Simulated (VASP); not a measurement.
# TiPd (P4/mmm) in VASP: a series of runs, part 2 of 2

VASP 6.6.1.

## (4) Single point, r2SCAN (strain -0.0200 x Voigt [0, 0, 1, 0, 0, 0])

Input file POSCAR:

```
TiPd
1.0
    3.1800000000      0.0000000000      0.0000000000
    0.0000000000      3.1800000000      0.0000000000
    0.0000000000      0.0000000000      3.1164000000
Ti Pd
1 1
Direct
    0.5000000000      0.5000000000      0.5000000000
    0.0000000000      0.0000000000      0.0000000000
```

Input file INCAR.step1:

```
PREC     = Accurate       # precision mode
ENCUT    = 520            # plane-wave cutoff, eV
ISMEAR   = 0              # smearing method
SIGMA    = 0.15           # smearing width, eV
LREAL    = False          # projectors in reciprocal space
LASPH    = True           # aspherical terms in the spheres
NELM     = 60             # most SCF steps
NBANDS   = 18             # bands
GGA      = PE             # functional
ALGO     = Normal         # electronic algorithm
EDIFF    = 1E-4           # SCF threshold, eV
LWAVE    = True           # write WAVECAR
LCHARG   = False          # write CHGCAR
```

Input file INCAR.step2:

```
PREC     = Accurate       # precision mode
ENCUT    = 520            # plane-wave cutoff, eV
EDIFF    = 1E-7           # SCF threshold, eV
ISMEAR   = 0              # smearing method
SIGMA    = 0.15           # smearing width, eV
LREAL    = False          # projectors in reciprocal space
LASPH    = True           # aspherical terms in the spheres
NELM     = 60             # most SCF steps
ALGO     = Normal         # electronic algorithm
ISIF     = 2              # what is computed and relaxed
LWAVE    = False          # write WAVECAR
LCHARG   = True           # write CHGCAR
METAGGA  = R2SCAN         # meta-GGA
LMIXTAU  = True         
LELF     = True           # ELF
LVHAR    = True         
NBANDS   = 18             # bands
ISTART   = 1
```

Input file KPOINTS:

```
Automatic mesh
0
Gamma
  16 16 16
```

Potentials or basis: VASP PAW PBE potentials, release 64 (Ti_sv, Pd).

On the command line:

```
cat potpaw_PBE.64/Ti_sv/POTCAR potpaw_PBE.64/Pd/POTCAR > POTCAR
cp INCAR.step1 INCAR
mpirun -np 1 vasp_std > vasp.out
cp INCAR.step2 INCAR
mpirun -np 1 vasp_std > vasp.out
```

OUTCAR:

```text
PREC = Accurate
   ENCUT = 520
   EDIFF = 1E-7
   ISMEAR = 0
   LREAL = False
   LASPH = True
   NELM = 60
   ISIF = 2
   METAGGA = R2SCAN
   ISTART = 1

 ion  position               nearest neighbor table
   1  0.500  0.500  0.500-   2 2.74   2 2.74   2 2.74   2 2.74   2 2.74   2 2.74   2 2.74   2 2.74

   2  0.000  0.000  0.000-   1 2.74   1 2.74   1 2.74   1 2.74   1 2.74   1 2.74   1 2.74   1 2.74

  LATTYP: Found a simple tetragonal cell.
 ALAT       =     3.1800000000
 C/A-ratio  =     0.9800000000

  Lattice vectors:

 A1 = (   3.1800000000,   0.0000000000,   0.0000000000)
 A2 = (   0.0000000000,   3.1800000000,   0.0000000000)
 A3 = (   0.0000000000,   0.0000000000,   3.1164000000)

Analysis of symmetry for initial positions (statically):
=====================================================================
 Subroutine PRICEL returns:
 Original cell was already a primitive cell.

 Routine SETGRP: Setting up the symmetry group for a
 simple tetragonal supercell.

 Subroutine GETGRP returns: Found 16 space group operations
 (whereof 16 operations were pure point group operations)
 out of a pool of 16 trial point group operations.

The static configuration has the point symmetry D_4h.

Analysis of symmetry for dynamics (positions and initial velocities):
=====================================================================
 Subroutine PRICEL returns:
 Original cell was already a primitive cell.

 Routine SETGRP: Setting up the symmetry group for a
 simple tetragonal supercell.

 Subroutine GETGRP returns: Found 16 space group operations
 (whereof 16 operations were pure point group operations)
 out of a pool of 16 trial point group operations.

The dynamic configuration has the point symmetry D_4h.
[... 105 lines left out ...]
   ISIF   =      2    stress and relaxation
   ISYM   =      2    0-nonsym 1-usesym 2-fastsym
   POTIM  = 0.5000    time-step for ionic-motion
   TEBEG  =    0.0;   TEEND  =   0.0 temperature during run
   PSTRESS=    0.0 pullay stress
   NELECT =      22.0000    total number of electrons
   NUPDOWN=      -1.0000    fix difference up-down
   EMIN   =  10.00;   EMAX   =-10.00  energy-range for DOS
   EFERMI =   0.00;   METHOD = LEGACY
   ISMEAR =     0;   SIGMA  =   0.15  broadening in eV -4-tet -1-fermi 0-gaus
   EFERMI_NEDOS =   21; number of points for ismear=-14 and -15
   IALGO  =     38    algorithm
   IMIX   =      4    mixing-type and parameters
     AMIX     =   0.40;   BMIX     =  1.00
     AMIX_MAG =   1.60;   BMIX_MAG =  1.00
  volume/ion in A,a.u.               =      15.76       106.33
  Fermi-wavevector in a.u.,A,eV,Ry     =   1.452267  2.744387 28.695782  2.109081
  Thomas-Fermi vector in A             =   2.569669
   LORBIT       =      0    0 simple, 1 ext, 2 COOP (PROOUT), +10 PAW based schemes
   METAGGA = R2SCAN    functional components
   LHFCALC =     F    Hartree Fock is set to
   AEXX    =    0.0000 exact exchange contribution
   IVDW    =     0    specifies the selected vdW correction
   LEPSILON=     F    determine dielectric tensor
   LRPA    =     F    only Hartree local field effects (RPA)
 non-spin polarized calculation
 Gauss-broadening in eV      SIGMA  =   0.15
  energy-cutoff  :      520.00
  volume of cell :       31.51
 maximum number of plane-waves:       872
 NGX is ok and might be reduce to    24
   NGX = 11   NGY = 11   NGZ = 11

 number of electron      21.9999998 magnetization

 Free energy of the ion-electron system (eV)
  ---------------------------------------------------
  ext. energy  EPLUGINS =         0.00000000
  ---------------------------------------------------
  free energy    TOTEN  =       -36.85989620 eV

  energy without entropy =      -36.82781634  energy(sigma->0) =      -36.84385627

 E-fermi :   9.9422     XC(G=0): -13.4317

 val. band max:        9.9421577110   @ k =   0.3125   0.2500   0.3750
 cond. band min:       9.9453170550   @ k =   0.5000   0.1875   0.3750
 fundamental gap:      0.0031593440
 Fermi energy:         9.9421786265

 k-point     1 :       0.0000    0.0000    0.0000
  band No.  band energies     occupation
      1     -50.0524      2.00000
      2     -25.1659      2.00000
      3     -25.1659      2.00000
      4     -25.1331      2.00000
      5       2.1154      2.00000
      6       4.4038      2.00000
[... 481 lines left out ...]
      5       4.7337      2.00000
      6       5.4582      2.00000
[... 10 lines left out ...]
     17      22.3484      0.00000
     18      23.2974      0.00000

 [... further k-points ...]
[... 5 lines left out ...]
  --------------------------------------------------------------------------------------
  -------------------------------------------------------------------------------------
  Total        0.0697078      0.0697078     -0.0878534      0.0000000     -0.0000000      0.0000000
  in kB        3.5439247      3.5439247     -4.4664429      0.0000000     -0.0000000      0.0000000
  external PRESSURE =       0.8738022 kB  Pullay stress =       0.0000000 kB

 VOLUME and BASIS-vectors are now :
 -----------------------------------------------------------------------------
  energy-cutoff  :      520.00
  volume of cell :       31.51
      direct lattice vectors                 reciprocal lattice vectors
     3.180000000  0.000000000  0.000000000     0.314465409  0.000000000  0.000000000
     0.000000000  3.180000000  0.000000000     0.000000000  0.314465409  0.000000000
     0.000000000  0.000000000  3.116400000     0.000000000  0.000000000  0.320883070

 POSITION                                       TOTAL-FORCE (eV/Angst)
 -----------------------------------------------------------------------------------
      1.59000      1.59000      1.55820         0.000000      0.000000      0.000000
      0.00000      0.00000      0.00000         0.000000      0.000000      0.000000
 -----------------------------------------------------------------------------------
    total drift:                                0.000000      0.000000     -0.000000

  FREE ENERGIE OF THE ION-ELECTRON SYSTEM (eV)
  ---------------------------------------------------
  free  energy   TOTEN  =       -36.8598962004 eV

  energy  without entropy=      -36.8278163375  energy(sigma->0) =      -36.84385627
```

OSZICAR.step1:

```text
N       E                     dE             d eps       ncg     rms          rms(c)
DAV:   1     0.195159681801E+03    0.19516E+03   -0.11244E+04 14580   0.139E+03
DAV:   2    -0.163068817997E+01   -0.19679E+03   -0.19080E+03 15328   0.368E+02
DAV:   3    -0.154399280647E+02   -0.13809E+02   -0.13633E+02 22022   0.894E+01
DAV:   4    -0.161021939498E+02   -0.66227E+00   -0.65804E+00 17826   0.153E+01
DAV:   5    -0.161213618513E+02   -0.19168E-01   -0.19163E-01 17392   0.254E+00    0.109E+01
DAV:   6    -0.146464259502E+02    0.14749E+01   -0.12201E+01 15522   0.319E+01    0.796E+00
DAV:   7    -0.141850469881E+02    0.46138E+00   -0.73244E+00 15446   0.217E+01    0.344E+00
DAV:   8    -0.139917792153E+02    0.19327E+00   -0.68669E-01 16168   0.766E+00    0.105E+00
DAV:   9    -0.139963955635E+02   -0.46163E-02   -0.57527E-02 16036   0.221E+00    0.578E-01
DAV:  10    -0.139937491666E+02    0.26464E-02   -0.14863E-02 16748   0.106E+00    0.158E-01
DAV:  11    -0.139936697791E+02    0.79388E-04   -0.11535E-03 16292   0.276E-01    0.599E-02
DAV:  12    -0.139936135642E+02    0.56215E-04   -0.22366E-04 11926   0.160E-01
   1 F= -.13993614E+02 E0= -.13975720E+02  d E =-.357866E-01
```

Run time: 6.7 min. Hardware: 1 thread of Intel Xeon Platinum 8259CL at 2.50GHz (Skylake/Cascade Lake), shared host; peak memory 0.35 GiB.

What came out:

- Free energy: -36.8599 eV
- Pressure: 0.1 GPa
- Band gap on the k mesh: zero (bands 11 and 12 overlap by 2.26 eV)

Levels at points of the mesh, in eV from the Fermi level:
```tsv
k point	band 8	band 9	band 10	band 11	band 12	band 13	band 14	band 15
(0.00, 0.00, 0.00)	-3.32	-3.21	-3.21	0.45	0.59	2.22	2.24	2.24
(0.50, 0.00, 0.00)	-3.62	-3.53	-2.83	-0.89	-0.73	0.33	0.50	1.64
(0.50, 0.50, 0.00)	-4.16	-2.15	-0.89	0.25	0.25	0.85	2.27	2.27
(0.00, 0.00, 0.50)	-3.65	-3.65	-2.88	-0.82	-0.45	0.32	0.32	1.56
(0.50, 0.00, 0.50)	-4.28	-2.09	-0.72	0.39	0.41	1.03	2.24	2.27
(0.50, 0.50, 0.50)	-2.10	-2.01	-1.86	-1.86	-1.80	2.48	2.56	7.29
```

Caveat: the cell differs from its parent crystal (strain -0.0200 x Voigt [0, 0, 1, 0, 0, 0]); the PAW data sets were made with another functional, which shifts forces and pressure a little.

## (5) Overview

```tsv
cell	gap on the mesh (eV)	pressure (GPa)
a = 3.180, b = 3.180, c = 3.053 Å, 2 atoms	none	3.6
a = 3.180, b = 3.180, c = 3.085 Å, 2 atoms	none	1.8
a = 3.180, b = 3.180, c = 3.116 Å, 2 atoms	none	0.1
```

Alike in all rows: task single point; level r2SCAN; potentials or basis VASP PAW PBE potentials, release 64 (Ti_sv, Pd); no spin polarisation; k mesh 16 × 16 × 16; cutoff (eV) 520; smearing gaussian 0.15 eV.

Caveats: the PAW data sets were made with another functional, which shifts forces and pressure a little; the cell stands under pressure (at least some runs).

Total energies depend on the potentials used, so only differences within one code and one set of settings carry meaning.
